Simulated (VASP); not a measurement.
# Ta2O5 (I4mm) in VASP: a series of runs

The runs below take Ta2O5 through single point, with PBEsol.

Program: VASP 6.6.1. These are calculated values, not measurements. Logs are shortened: lines on timing, memory, paths and dates and some standing lists are left out, and cuts for length are marked.

**1. The cell of the first run**

It takes space group I4mm (No. 107, tetragonal). Conventional cell: a = 5.241 Å, b = 5.241 Å, c = 9.583 Å, α = 90.00°, β = 90.00°, γ = 90.00°. Within 2.5 Å of Ta (site symmetry 4mm) lie 5 O at 1.90 to 1.98 Å. Ta (site symmetry 4mm) has 5 O at 1.78 to 1.95 Å within 2.4 Å. Within 2.4 Å of O (site symmetry 4mm) lie 2 Ta at 1.78 to 1.98 Å. O (site symmetry m) has 2 Ta at 1.90 to 1.95 Å within 2.5 Å.

**2. Single point, PBEsol**

File INCAR:

```
ALGO = Normal
EDIFF = 1E-6
ENCUT = 520
GGA = PS
ISIF = 2
ISMEAR = 0
LASPH = True
LCHARG = False
LREAL = False
LWAVE = False
NBANDS = 35
NELM = 80
PREC = Accurate
SIGMA = 0.05
```

File KPOINTS:

```
k-points
0
Gamma
  8 8 8
```

File POSCAR:

```
Ta2O5
1.0
   -2.6203667672      2.6203667672      4.7914434112
    2.6203667672     -2.6203667672      4.7914434112
    2.6203667672      2.6203667672     -4.7914434112
Ta O
2 5
Direct
    0.1966381746      0.1966381746      0.0000000000
    0.8033618254      0.8033618254      0.0000000000
   -0.0104352688     -0.0104352688      0.0000000000
    0.4895647312     -0.0104352688      0.0000000000
   -0.0104352688      0.4895647312      0.0000000000
   -0.0104352688     -0.0104352688      0.5000000000
    0.4895647312      0.4895647312      0.5000000000
```

Potentials or basis: VASP PAW PBE potentials, release 64 (Ta_pv, O).

Command:

```
$ cat potpaw_PBE.64/Ta_pv/POTCAR potpaw_PBE.64/O/POTCAR > POTCAR
$ mpirun -np 1 vasp_std > vasp.out
```

OUTCAR:

```text
EDIFF = 1E-6
   ENCUT = 520
   GGA = PS
   ISIF = 2
   ISMEAR = 0
   LASPH = True
   LREAL = False
   NELM = 80
   PREC = Accurate

 ion  position               nearest neighbor table
   1  0.197  0.197  0.000-   4 1.90   5 1.90   7 1.90   6 1.90   3 1.98
   2  0.803  0.803  0.000-   3 1.78   4 1.95   5 1.95   6 1.95   7 1.95
   3  0.990  0.990  0.000-   2 1.78   1 1.98
   4  0.490  0.990  0.000-   1 1.90   2 1.95
   5  0.990  0.490  0.000-   1 1.90   2 1.95
   6  0.990  0.990  0.500-   1 1.90   2 1.95
   7  0.490  0.490  0.500-   1 1.90   2 1.95

  LATTYP: Found a body centered tetragonal cell.
 ALAT       =     5.2407335344
 C/A-ratio  =     1.8285392225

  Lattice vectors:

 A1 = (  -2.6203667672,   2.6203667672,   4.7914434112)
 A2 = (   2.6203667672,  -2.6203667672,   4.7914434112)
 A3 = (   2.6203667672,   2.6203667672,  -4.7914434112)

Analysis of symmetry for initial positions (statically):
=====================================================================
 Subroutine PRICEL returns:
 Original cell was already a primitive cell.

 Routine SETGRP: Setting up the symmetry group for a
 body centered tetragonal supercell.

 Subroutine GETGRP returns: Found  8 space group operations
 (whereof  8 operations were pure point group operations)
 out of a pool of 16 trial point group operations.

The static configuration has the point symmetry C_4v.

Analysis of symmetry for dynamics (positions and initial velocities):
=====================================================================
 Subroutine PRICEL returns:
 Original cell was already a primitive cell.

 Routine SETGRP: Setting up the symmetry group for a
 body centered tetragonal supercell.

 Subroutine GETGRP returns: Found  8 space group operations
 (whereof  8 operations were pure point group operations)
 out of a pool of 16 trial point group operations.

The dynamic configuration has the point symmetry C_4v.

 Subroutine INISYM returns: Found  8 space group operations
 (whereof  8 operations are pure point group operations),
 and found     1 'primitive' translations

----------------------------------------------------------------------------------------

[... 102 lines left out ...]
   EDIFF  = 0.1E-05   stopping-criterion for ELM
   LREAL  =      F    real-space projection
   EDIFFG = 0.1E-04   stopping-criterion for IOM
   NSW    =      0    number of steps for IOM
   IBRION =     -1    ionic relax: 0-MD 1-quasi-New 2-CG
   NFREE  =      0    steps in history (QN), initial steepest desc. (CG)
   ISIF   =      2    stress and relaxation
   ISYM   =      2    0-nonsym 1-usesym 2-fastsym
   POTIM  = 0.5000    time-step for ionic-motion
   TEBEG  =    0.0;   TEEND  =   0.0 temperature during run
   PSTRESS=    0.0 pullay stress
   NELECT =      52.0000    total number of electrons
   NUPDOWN=      -1.0000    fix difference up-down
   EMIN   =  10.00;   EMAX   =-10.00  energy-range for DOS
   EFERMI =   0.00;   METHOD = LEGACY
   ISMEAR =     0;   SIGMA  =   0.05  broadening in eV -4-tet -1-fermi 0-gaus
   EFERMI_NEDOS =   21; number of points for ismear=-14 and -15
   IALGO  =     38    algorithm
   IMIX   =      4    mixing-type and parameters
     AMIX     =   0.40;   BMIX     =  1.00
     AMIX_MAG =   1.60;   BMIX_MAG =  1.00
  volume/ion in A,a.u.               =      18.80       126.87
  Fermi-wavevector in a.u.,A,eV,Ry     =   1.201321  2.270168 19.635552  1.443172
  Thomas-Fermi vector in A             =   2.337133
   LORBIT       =      0    0 simple, 1 ext, 2 COOP (PROOUT), +10 PAW based schemes
   GGA     = PS    functional components
   LHFCALC =     F    Hartree Fock is set to
   AEXX    =    0.0000 exact exchange contribution
   IVDW    =     0    specifies the selected vdW correction
   LEPSILON=     F    determine dielectric tensor
   LRPA    =     F    only Hartree local field effects (RPA)
 non-spin polarized calculation
 Gauss-broadening in eV      SIGMA  =   0.05
  energy-cutoff  :      520.00
  volume of cell :      131.60
 maximum number of plane-waves:      3572
 NGX is ok and might be reduce to    48
   NGX = 23   NGY = 23   NGZ = 23

 number of electron      52.0000005 magnetization

 Free energy of the ion-electron system (eV)
  ---------------------------------------------------
  ext. energy  EPLUGINS =         0.00000000
  ---------------------------------------------------
  free energy    TOTEN  =       -69.80529710 eV

  energy without entropy =      -69.80529710  energy(sigma->0) =      -69.80529710

 E-fermi :   0.1258     XC(G=0):  -8.1907

 val. band max:       -0.1133529582   @ k =   0.0000   0.0000   0.0000
 cond. band min:       1.4754486259   @ k =   0.0000   0.0000   0.0000
 fundamental gap:      1.5888015840
 Fermi energy:         0.1257761636

 k-point     1 :       0.0000    0.0000    0.0000
  band No.  band energies     occupation
      1     -35.4542      2.00000
      2     -35.2336      2.00000
      3     -35.1159      2.00000
      4     -35.1159      2.00000
      5     -34.9830      2.00000
      6     -34.9830      2.00000
[... 901 lines left out ...]
     34       5.6929      0.00000
     35       6.3003      0.00000

 [... further k-points ...]

------------------------ aborting loop because EDIFF is reached ----------------------------------------

  FORCE on cell =-STRESS in cart. coord.  units (eV):
  Direction    XX          YY          ZZ          XY          YZ          ZX
  --------------------------------------------------------------------------------------
  -------------------------------------------------------------------------------------
  Total        1.0208511      1.0208511      2.2100754      0.0000000     -0.0000000      0.0000000
  in kB       12.4286078     12.4286078     26.9071160      0.0000000     -0.0000000      0.0000000
  external PRESSURE =      17.2547772 kB  Pullay stress =       0.0000000 kB

 VOLUME and BASIS-vectors are now :
 -----------------------------------------------------------------------------
  energy-cutoff  :      520.00
  volume of cell :      131.60
      direct lattice vectors                 reciprocal lattice vectors
    -2.620366767  2.620366767  4.791443411     0.000000000  0.190812983  0.104352688
     2.620366767 -2.620366767  4.791443411     0.190812983  0.000000000  0.104352688
     2.620366767  2.620366767 -4.791443411     0.190812983  0.190812983  0.000000000

 POSITION                                       TOTAL-FORCE (eV/Angst)
 -----------------------------------------------------------------------------------
      0.00000      0.00000      1.88436         0.000000      0.000000     -2.021087
      0.00000      0.00000      7.69853         0.000000      0.000000     -3.652490
      0.00000      0.00000      9.48289         0.000000      0.000000      3.440870
      1.31018     -1.31018      7.08717        -0.512193      0.512193      0.558177
     -1.31018      1.31018      7.08717         0.512193     -0.512193      0.558177
      1.31018      1.31018      7.08717        -0.512193     -0.512193      0.558177
      1.31018      1.31018      2.29572         0.512193      0.512193      0.558177
 -----------------------------------------------------------------------------------
    total drift:                               -0.000002     -0.000002      0.000064

  FREE ENERGIE OF THE ION-ELECTRON SYSTEM (eV)
  ---------------------------------------------------
  free  energy   TOTEN  =       -69.8052970962 eV

  energy  without entropy=      -69.8052970962  energy(sigma->0) =      -69.80529710
```

It took 3.3 min on 1 thread of Intel Xeon 6975P-C (Granite Rapids), shared host; peak memory 0.43 GiB.

What came out:

```yaml
Free_energy: -69.8053 eV
Pressure: 1.7 GPa
Largest_force: 3.652 eV/Å
Band_gap_on_the_k_mesh: 1.59 eV
```

Forces in eV/Å, atoms in the order of the input:
```
Ta   0.000  0.000 -2.021
Ta   0.000  0.000 -3.652
O    0.000  0.000  3.441
O   -0.512  0.512  0.558
O    0.512 -0.512  0.558
O   -0.512 -0.512  0.558
O    0.512  0.512  0.558
```

Stress tensor (GPa, compression positive):
```
1.24 0.00 0.00
0.00 1.24 0.00
0.00 0.00 2.69
```

Levels at points of the mesh, in eV from the valence-band top:
| k point | band 22 | band 23 | band 24 | band 25 | band 26 | band 27 | band 28 | band 29 | band 30 | band 31 |
| --- | --- | --- | --- | --- | --- | --- | --- | --- | --- | --- |
| (0.00, 0.00, 0.00) | -2.19 | -1.53 | -1.18 | -1.18 | 0.00 | 1.59 | 2.07 | 2.07 | 2.52 | 4.16 |
| (0.50, 0.00, 0.00) | -2.83 | -2.72 | -2.09 | -0.85 | -0.82 | 2.94 | 3.67 | 3.80 | 4.07 | 4.38 |
| (0.50, 0.50, 0.00) | -2.44 | -2.34 | -2.32 | -2.17 | -2.14 | 2.11 | 3.71 | 3.89 | 4.35 | 5.04 |
| (0.50, 0.50, 0.50) | -2.35 | -1.57 | -1.23 | -1.23 | 0.00 | 1.71 | 3.81 | 3.81 | 4.36 | 5.14 |

Caveat: the cell differs from its parent crystal (all O atoms moved -0.100 Å, as atom 3 towards its neighbour atom 1 (Ta) at 1.884 Å); the PAW data sets were made with another functional, which shifts forces and pressure a little; spin-orbit coupling is left out, which moves the levels of the heavy elements. A k mesh can miss the band edges.

**3. Single point, PBEsol**

File INCAR:

```
SYSTEM = Ta2O5
PREC = Accurate ; ENCUT = 520
EDIFF = 1E-6 ; ISMEAR = 0
SIGMA = 0.05 ; LREAL = .FALSE.
LASPH = .TRUE. ; NELM = 100
ALGO = Normal ; ISIF = 2
LWAVE = .FALSE. ; LCHARG = .FALSE.
GGA = PS ; NBANDS = 35
```

File KPOINTS:

```
Automatic mesh
0
G
  8 8 8
  0 0 0
```

File POSCAR:

```
Ta2O5
1.0
   -2.6203667672      2.6203667672      4.7914434112
    2.6203667672     -2.6203667672      4.7914434112
    2.6203667672      2.6203667672     -4.7914434112
Ta O
2 5
Direct
    0.1966381746      0.1966381746      0.0000000000
    0.8033618254      0.8033618254      0.0000000000
    0.0078264516      0.0078264516      0.0000000000
    0.5078264516      0.0078264516      0.0000000000
    0.0078264516      0.5078264516      0.0000000000
    0.0078264516      0.0078264516      0.5000000000
    0.5078264516      0.5078264516      0.5000000000
```

Potentials or basis: VASP PAW PBE potentials, release 64 (Ta_pv, O).

Command:

```
$ cat potpaw_PBE.64/Ta_pv/POTCAR potpaw_PBE.64/O/POTCAR > POTCAR
$ mpirun -np 1 vasp_std > vasp.out
```

OUTCAR:

```text
SYSTEM = Ta2O5
   PREC = Accurate
   ENCUT = 520
   EDIFF = 1E-6
   ISMEAR = 0
   LREAL = .FALSE.
   LASPH = .TRUE.
   NELM = 100
   ISIF = 2
   GGA = PS

 ion  position               nearest neighbor table
   1  0.197  0.197  0.000-   3 1.81   4 1.94   5 1.94   7 1.94   6 1.94
   2  0.803  0.803  0.000-   4 1.90   5 1.90   6 1.90   7 1.90   3 1.96
   3  0.008  0.008  0.000-   1 1.81   2 1.96
   4  0.508  0.008  0.000-   2 1.90   1 1.94
   5  0.008  0.508  0.000-   2 1.90   1 1.94
[... 1124 lines left out ...]
  -------------------------------------------------------------------------------------
  Total        0.8934875      0.8934875      1.4464722      0.0000000      0.0000000      0.0000000
  in kB       10.8779868     10.8779868     17.6104374      0.0000000      0.0000000      0.0000000
  external PRESSURE =      13.1221370 kB  Pullay stress =       0.0000000 kB

 VOLUME and BASIS-vectors are now :
 -----------------------------------------------------------------------------
  energy-cutoff  :      520.00
  volume of cell :      131.60
      direct lattice vectors                 reciprocal lattice vectors
    -2.620366767  2.620366767  4.791443411     0.000000000  0.190812983  0.104352688
     2.620366767 -2.620366767  4.791443411     0.190812983  0.000000000  0.104352688
     2.620366767  2.620366767 -4.791443411     0.190812983  0.190812983  0.000000000

 POSITION                                       TOTAL-FORCE (eV/Angst)
 -----------------------------------------------------------------------------------
      0.00000      0.00000      1.88436        -0.000000     -0.000000      2.532907
      0.00000      0.00000      7.69853        -0.000000     -0.000000      1.606691
      0.00000      0.00000      0.07500        -0.000000     -0.000000     -2.484521
     -1.31018      1.31018      2.47072         0.383892     -0.383892     -0.413769
      1.31018     -1.31018      2.47072        -0.383892      0.383892     -0.413769
      1.31018      1.31018     -2.32072         0.383892      0.383892     -0.413769
      1.31018      1.31018      2.47072        -0.383892     -0.383892     -0.413769
 -----------------------------------------------------------------------------------
    total drift:                               -0.000000     -0.000000      0.000190

  FREE ENERGIE OF THE ION-ELECTRON SYSTEM (eV)
  ---------------------------------------------------
  free  energy   TOTEN  =       -69.9277120181 eV

  energy  without entropy=      -69.9277120181  energy(sigma->0) =      -69.92771202
```

OSZICAR:

```text
N       E                     dE             d eps       ncg     rms          rms(c)
DAV:   1     0.443502764660E+03    0.44350E+03   -0.27963E+04  4202   0.140E+03
DAV:   2    -0.528292554909E+02   -0.49633E+03   -0.48148E+03  5324   0.383E+02
DAV:   3    -0.838733933920E+02   -0.31044E+02   -0.30889E+02  4655   0.988E+01
DAV:   4    -0.843307294439E+02   -0.45734E+00   -0.45612E+00  5313   0.130E+01
DAV:   5    -0.843377623063E+02   -0.70329E-02   -0.70295E-02  4998   0.159E+00    0.526E+01
DAV:   6    -0.704771963487E+02    0.13861E+02   -0.64501E+01  4825   0.500E+01    0.194E+01
DAV:   7    -0.700689956092E+02    0.40820E+00   -0.38931E+00  4754   0.120E+01    0.138E+01
DAV:   8    -0.699330460561E+02    0.13595E+00   -0.53827E-01  5374   0.604E+00    0.292E+00
DAV:   9    -0.699208269719E+02    0.12219E-01   -0.41154E-02  4788   0.161E+00    0.502E-01
DAV:  10    -0.699259328512E+02   -0.51059E-02   -0.14958E-02  4369   0.743E-01    0.104E-01
DAV:  11    -0.699269986911E+02   -0.10658E-02   -0.10470E-03  5090   0.214E-01    0.704E-02
DAV:  12    -0.699276519606E+02   -0.65327E-03   -0.32530E-04  4476   0.923E-02    0.686E-02
DAV:  13    -0.699277036803E+02   -0.51720E-04   -0.91182E-05  5035   0.735E-02    0.108E-02
DAV:  14    -0.699277102311E+02   -0.65508E-05   -0.71336E-06  4319   0.174E-02    0.408E-03
DAV:  15    -0.699277120759E+02   -0.18448E-05   -0.20089E-06  4150   0.858E-03    0.142E-03
DAV:  16    -0.699277120181E+02    0.57787E-07   -0.74866E-08  3600   0.198E-03
   1 F= -.69927712E+02 E0= -.69927712E+02  d E =-.135455E-10
```

stdout:

```text
POSCAR found type information on POSCAR TaO
 POSCAR found :  2 types and       7 ions
 scaLAPACK will be used
 -----------------------------------------------------------------------------
|                                                                             |
|                                                                             |
|     You enforced a specific xc type in the INCAR file but a different       |
|     I HOPE YOU KNOW WHAT YOU ARE DOING!                                     |
|                                                                             |
 -----------------------------------------------------------------------------

 LDA part: xc-table for (Slater+PW92), standard interpolation
 POSCAR, INCAR and KPOINTS ok, starting setup
 FFT: planning ... GRIDC
 FFT: planning ... GRID_SOFT
 FFT: planning ... GRID
 WAVECAR not read
 entering main loop
```

Wall time 3.5 min (1 thread of Intel Xeon 6975P-C (Granite Rapids), shared host); peak memory 0.44 GiB.

What came out:

```
Free energy            : -69.9277 eV
Pressure               : 1.3 GPa
Largest force          : 2.533 eV/Å
Band gap on the k mesh : 1.59 eV
```

Forces in eV/Å, atoms in the order of the input:
```
Ta   0.000  0.000  2.533
Ta   0.000  0.000  1.607
O    0.000  0.000 -2.485
O    0.384 -0.384 -0.414
O   -0.384  0.384 -0.414
O    0.384  0.384 -0.414
O   -0.384 -0.384 -0.414
```

Caveat: the cell differs from its parent crystal (all O atoms moved +0.075 Å, as atom 3 towards its neighbour atom 1 (Ta) at 1.884 Å); the PAW data sets were made with another functional, which shifts forces and pressure a little; spin-orbit coupling is left out, which moves the levels of the heavy elements.

[end of part 1 of 2]
